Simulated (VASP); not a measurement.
# Hf5Pb (P4/mmm) in VASP: a series of runs

The runs below take Hf5Pb through single point, with PBEsol.

All numbers are computed with VASP 6.6.1; they aren't measurements. Logs are shortened: lines on timing, memory, paths and dates and some standing lists are left out, and cuts for length are marked.

**1. The structure**

It takes space group P4/mmm (No. 123, tetragonal). The conventional cell has a = 3.077 Å, b = 3.077 Å, c = 13.033 Å, α = 90.00°, β = 90.00°, γ = 90.00°. Around Hf (site symmetry 4mm) lie 12 Hf at 3.00 to 3.08 Å. Hf (site symmetry 4mm) is surrounded by 8 Hf at 3.00 to 3.08 Å and 4 Pb at 3.16 Å. Hf (site symmetry 4/mmm) has 12 Hf at 3.06 to 3.08 Å as nearest neighbours. Pb (site symmetry 4/mmm) has 4 Pb at 3.08 Å and 8 Hf at 3.16 Å as nearest neighbours.

The cell comes from a database or a generator and needn't be the stable form of this composition.

**2. Single point, PBEsol**

Input file INCAR:

```
PREC     = Accurate       # precision mode
ENCUT    = 520            # plane-wave cutoff, eV
EDIFF    = 1E-6           # SCF threshold, eV
ISMEAR   = 0              # smearing method
SIGMA    = 0.1            # smearing width, eV
LREAL    = False          # projectors in reciprocal space
LASPH    = True           # aspherical terms in the spheres
NELM     = 60             # most SCF steps
ALGO     = Normal         # electronic algorithm
ISIF     = 2              # what is computed and relaxed
LWAVE    = False          # write WAVECAR
LCHARG   = False          # write CHGCAR
GGA      = PS             # functional
NBANDS   = 41             # bands
```

Input file KPOINTS:

```
regular mesh
0
Gamma
  7 7 2
```

Input file POSCAR:

```
Hf5Pb
1.0
    3.0766635975      0.0000000000      0.0000000000
    0.0000000000      3.0766635975      0.0000000000
    0.0000000000      0.0000000000     13.0326483687
Hf Pb
5 1
Direct
    0.5000000000      0.5000000000      0.3344822800
    0.5000000000      0.5000000000      0.6655177200
    0.0000000000      0.0000000000      0.1759868000
    0.0000000000      0.0000000000      0.8240132000
    0.0000000000      0.0000000000      0.5000000000
    0.5000000000      0.5000000000      0.0000000000
```

Potentials or basis: VASP PAW PBE potentials, release 64 (Hf_pv, Pb_d).

The run is started by

```
$ cat potpaw_PBE.64/Hf_pv/POTCAR potpaw_PBE.64/Pb_d/POTCAR > POTCAR
$ mpirun -np 1 vasp_std > vasp.out
```

OUTCAR:

```text
PREC = Accurate
   ENCUT = 520
   EDIFF = 1E-6
   ISMEAR = 0
   LREAL = False
   LASPH = True
   NELM = 60
   ISIF = 2
   GGA = PS

 ion  position               nearest neighbor table
   1  0.500  0.500  0.334-   3 3.00   3 3.00   3 3.00   3 3.00   5 3.06   5 3.06   5 3.06   5 3.06

   2  0.500  0.500  0.666-   4 3.00   4 3.00   4 3.00   4 3.00   5 3.06   5 3.06   5 3.06   5 3.06

   3  0.000  0.000  0.176-   1 3.00   1 3.00   1 3.00   1 3.00   6 3.16   6 3.16   6 3.16   6 3.16

   4  0.000  0.000  0.824-   2 3.00   2 3.00   2 3.00   2 3.00   6 3.16   6 3.16   6 3.16   6 3.16

   5  0.000  0.000  0.500-   1 3.06   2 3.06   1 3.06   2 3.06   1 3.06   2 3.06   1 3.06   2 3.06

   6  0.500  0.500  0.000-   3 3.16   4 3.16   3 3.16   4 3.16   3 3.16   4 3.16   3 3.16   4 3.16

  LATTYP: Found a simple tetragonal cell.
 ALAT       =     3.0766635975
 C/A-ratio  =     4.2359679424

  Lattice vectors:

 A1 = (   3.0766635975,   0.0000000000,   0.0000000000)
 A2 = (   0.0000000000,   3.0766635975,   0.0000000000)
 A3 = (   0.0000000000,   0.0000000000,  13.0326483687)

Analysis of symmetry for initial positions (statically):
=====================================================================
 Subroutine PRICEL returns:
 Original cell was already a primitive cell.

 Routine SETGRP: Setting up the symmetry group for a
 simple tetragonal supercell.

 Subroutine GETGRP returns: Found 16 space group operations
 (whereof 16 operations were pure point group operations)
 out of a pool of 16 trial point group operations.

The static configuration has the point symmetry D_4h.

Analysis of symmetry for dynamics (positions and initial velocities):
=====================================================================
 Subroutine PRICEL returns:
 Original cell was already a primitive cell.

 Routine SETGRP: Setting up the symmetry group for a
 simple tetragonal supercell.

 Subroutine GETGRP returns: Found 16 space group operations
 (whereof 16 operations were pure point group operations)
 out of a pool of 16 trial point group operations.

The dynamic configuration has the point symmetry D_4h.

 Subroutine INISYM returns: Found 16 space group operations
 (whereof 16 operations are pure point group operations),
 and found     1 'primitive' translations

----------------------------------------------------------------------------------------

                                     Primitive cell

  volume of cell :     123.3652

  direct lattice vectors                    reciprocal lattice vectors
     3.076663598  0.000000000  0.000000000     0.325027410  0.000000000  0.000000000
     0.000000000  3.076663598  0.000000000     0.000000000  0.325027410  0.000000000
     0.000000000  0.000000000 13.032648369     0.000000000  0.000000000  0.076730375

  length of vectors
     3.076663598  3.076663598 13.032648369     0.325027410  0.325027410  0.076730375

  position of ions in fractional coordinates (direct lattice)
     0.500000000  0.500000000  0.334482280
     0.500000000  0.500000000  0.665517720
     0.000000000  0.000000000  0.175986800
     0.000000000  0.000000000  0.824013200
     0.000000000  0.000000000  0.500000000
     0.500000000  0.500000000  0.000000000

  ion indices of the primitive-cell ions
   primitive index   ion index
                 1           1
                 2           2
                 3           3
                 4           4
                 5           5
                 6           6

----------------------------------------------------------------------------------------

 KPOINTS: regular mesh

Automatic generation of k-mesh.
 Grid dimensions read from file:
 generate k-points for:    7    7    2

 Generating k-lattice:

  Cartesian coordinates                     Fractional coordinates (reciprocal lattice)
     0.046432487  0.000000000  0.000000000     0.142857143  0.000000000  0.000000000
     0.000000000  0.046432487  0.000000000     0.000000000  0.142857143  0.000000000
     0.000000000  0.000000000  0.038365188     0.000000000  0.000000000  0.500000000

  Length of vectors
     0.046432487  0.046432487  0.038365188

  Shift w.r.t. Gamma in fractional coordinates (k-lattice)
     0.000000000  0.000000000  0.000000000

 Subroutine IBZKPT returns following result:
 ===========================================

 Found     20 irreducible k-points:

 Following reciprocal coordinates:
            Coordinates               Weight
  0.000000  0.000000  0.000000      1.000000
  0.142857  0.000000  0.000000      4.000000
  0.285714  0.000000  0.000000      4.000000
  0.428571  0.000000  0.000000      4.000000
  0.142857  0.142857  0.000000      4.000000
  0.285714  0.142857  0.000000      8.000000
[... 12 lines left out ...]
  0.428571  0.285714  0.500000      8.000000
  0.428571  0.428571  0.500000      4.000000
   k-points           NKPTS =     20   k-points in BZ     NKDIM =     20   number of bands    NBANDS=     41
   number of dos      NEDOS =    301   number of ions     NIONS =      6
   total plane-waves  NPLWV =  56448
   dimension x,y,z NGX =    24 NGY =   24 NGZ =   98
   dimension x,y,z NGXF=    48 NGYF=   48 NGZF=  196
   ions per type =               5   1
   NGX,Y,Z   is equivalent  to a cutoff of  12.97, 12.97, 12.50 a.u.
   NGXF,Y,Z  is equivalent  to a cutoff of  25.94, 25.94, 25.00 a.u.
 SYSTEM =  unknown system
   PREC   = accura    normal or accurate (medium, high low for compatibility)
   ISTART =      0    job   : 0-new  1-cont  2-samecut
   ICHARG =      2    charge: 1-file 2-atom 10-const
   ISPIN  =      1    spin polarized calculation?
   LNONCOLLINEAR =      F non collinear calculations
   LSORBIT =      F    spin-orbit coupling
   LASPH  =      T    aspherical Exc in radial PAW
   ENCUT  =  520.0 eV  38.22 Ry    6.18 a.u.   5.72  5.72 24.23*2*pi/ulx,y,z
   NELM   =     60;   NELMIN=  2; NELMDL= -5     # of ELM steps
   EDIFF  = 0.1E-05   stopping-criterion for ELM
   LREAL  =      F    real-space projection
   EDIFFG = 0.1E-04   stopping-criterion for IOM
   NSW    =      0    number of steps for IOM
   IBRION =     -1    ionic relax: 0-MD 1-quasi-New 2-CG
   NFREE  =      0    steps in history (QN), initial steepest desc. (CG)
   ISIF   =      2    stress and relaxation
   ISYM   =      2    0-nonsym 1-usesym 2-fastsym
   POTIM  = 0.5000    time-step for ionic-motion
   TEBEG  =    0.0;   TEEND  =   0.0 temperature during run
   PSTRESS=    0.0 pullay stress
   NELECT =      64.0000    total number of electrons
   NUPDOWN=      -1.0000    fix difference up-down
   EMIN   =  10.00;   EMAX   =-10.00  energy-range for DOS
   EFERMI =   0.00;   METHOD = LEGACY
   ISMEAR =     0;   SIGMA  =   0.10  broadening in eV -4-tet -1-fermi 0-gaus
   EFERMI_NEDOS =   21; number of points for ismear=-14 and -15
   IALGO  =     38    algorithm
   IMIX   =      4    mixing-type and parameters
     AMIX     =   0.40;   BMIX     =  1.00
     AMIX_MAG =   1.60;   BMIX_MAG =  1.00
  volume/ion in A,a.u.               =      20.56       138.75
  Fermi-wavevector in a.u.,A,eV,Ry     =   1.315439  2.485819 23.543232  1.730379
  Thomas-Fermi vector in A             =   2.445621
   LORBIT       =      0    0 simple, 1 ext, 2 COOP (PROOUT), +10 PAW based schemes
   GGA     = PS    functional components
   LHFCALC =     F    Hartree Fock is set to
   AEXX    =    0.0000 exact exchange contribution
   IVDW    =     0    specifies the selected vdW correction
   LEPSILON=     F    determine dielectric tensor
   LRPA    =     F    only Hartree local field effects (RPA)
 non-spin polarized calculation
 Gauss-broadening in eV      SIGMA  =   0.10
  energy-cutoff  :      520.00
  volume of cell :      123.37
 maximum number of plane-waves:      3350
 NGX is ok and might be reduce to    24
   NGX = 11   NGY = 11   NGZ = 49

 number of electron      64.0000011 magnetization

 Free energy of the ion-electron system (eV)
  ---------------------------------------------------
  ext. energy  EPLUGINS =         0.00000000
  ---------------------------------------------------
  free energy    TOTEN  =       -56.15576616 eV

  energy without entropy =      -56.11064543  energy(sigma->0) =      -56.13320580

 E-fermi :   6.5019     XC(G=0): -11.8732

 val. band max:        6.4836748344   @ k =   0.2857   0.1429   0.0000
 cond. band min:       6.5032815719   @ k =   0.4286   0.2857   0.5000
 fundamental gap:      0.0196067375
 Fermi energy:         6.5019057858

 k-point     1 :       0.0000    0.0000    0.0000
  band No.  band energies     occupation
      1     -24.3110      2.00000
      2     -24.2889      2.00000
      3     -23.8990      2.00000
      4     -23.7818      2.00000
      5     -23.7818      2.00000
      6     -23.7796      2.00000
[... 33 lines left out ...]
     40       9.6831      0.00000
     41       9.6832      0.00000

 k-point     2 :       0.1429    0.0000    0.0000
  band No.  band energies     occupation
      1     -24.2816      2.00000
      2     -24.2769      2.00000
      3     -23.9912      2.00000
      4     -23.9214      2.00000
      5     -23.8151      2.00000
      6     -23.7654      2.00000
[... 33 lines left out ...]
     40       9.2124      0.00000
     41       9.5560      0.00000

 k-point     3 :       0.2857    0.0000    0.0000
  band No.  band energies     occupation
      1     -24.2742      2.00000
      2     -24.2526      2.00000
      3     -24.2113      2.00000
      4     -24.1872      2.00000
      5     -23.8907      2.00000
      6     -23.8017      2.00000
[... 699 lines left out ...]
      2     -24.3227      2.00000
      3     -24.2107      2.00000
      4     -24.2044      2.00000
      5     -24.0590      2.00000
      6     -24.0565      2.00000
[... 33 lines left out ...]
     40       9.0203      0.00000
     41      10.0184      0.00000

 k-point    20 :       0.4286    0.4286    0.5000
  band No.  band energies     occupation
      1     -24.3170      2.00000
      2     -24.3160      2.00000
      3     -24.3097      2.00000
      4     -24.3026      2.00000
      5     -24.0582      2.00000
      6     -24.0555      2.00000
[... 33 lines left out ...]
     40       9.4115      0.00000
     41      10.8467      0.00000

------------------------ aborting loop because EDIFF is reached ----------------------------------------

  FORCE on cell =-STRESS in cart. coord.  units (eV):
  Direction    XX          YY          ZZ          XY          YZ          ZX
  --------------------------------------------------------------------------------------
  -------------------------------------------------------------------------------------
  Total        6.5992272      6.5992272      7.9588689      0.0000000     -0.0000000      0.0000000
  in kB       85.7059476     85.7059476    103.3639818      0.0000000     -0.0000000      0.0000000
  external PRESSURE =      91.5919590 kB  Pullay stress =       0.0000000 kB

 VOLUME and BASIS-vectors are now :
 -----------------------------------------------------------------------------
  energy-cutoff  :      520.00
  volume of cell :      123.37
      direct lattice vectors                 reciprocal lattice vectors
     3.076663598  0.000000000  0.000000000     0.325027410  0.000000000  0.000000000
     0.000000000  3.076663598  0.000000000     0.000000000  0.325027410  0.000000000
     0.000000000  0.000000000 13.032648369     0.000000000  0.000000000  0.076730375

 POSITION                                       TOTAL-FORCE (eV/Angst)
 -----------------------------------------------------------------------------------
      1.53833      1.53833      4.35919         0.000000      0.000000      0.422527
      1.53833      1.53833      8.67346         0.000000      0.000000     -0.422527
      0.00000      0.00000      2.29357         0.000000     -0.000000     -0.205152
      0.00000      0.00000     10.73907         0.000000     -0.000000      0.205152
      0.00000      0.00000      6.51632         0.000000      0.000000     -0.000000
      1.53833      1.53833      0.00000         0.000000      0.000000     -0.000000
 -----------------------------------------------------------------------------------
    total drift:                                0.000000     -0.000000     -0.000000

  FREE ENERGIE OF THE ION-ELECTRON SYSTEM (eV)
  ---------------------------------------------------
  free  energy   TOTEN  =       -56.1557661601 eV

  energy  without entropy=      -56.1106454305  energy(sigma->0) =      -56.13320580
```

Run time: 87 s. Hardware: 1 thread of Intel Xeon Platinum 8488C (Sapphire Rapids), shared host; peak memory 0.26 GiB.

What came out:

```
Free energy            : -56.1558 eV
Pressure               : 9.2 GPa
Largest force          : 0.423 eV/Å
Band gap on the k mesh : none (metal or under the smearing width)
```

Forces on the atoms (eV/Å):
```
Hf   0.000  0.000  0.423
Hf   0.000  0.000 -0.423
Hf   0.000  0.000 -0.205
Hf   0.000  0.000  0.205
Hf   0.000  0.000  0.000
Pb   0.000  0.000  0.000
```

Stress tensor (GPa, compression positive):
```
 8.57  0.00  0.00
 0.00  8.57  0.00
 0.00  0.00 10.34
```

Caveat: the PAW data sets were made with another functional, which shifts forces and pressure a little. Spin-orbit coupling is left out, which matters for the levels of Hf, Pb.

(Part 1 of 2 ends here.)
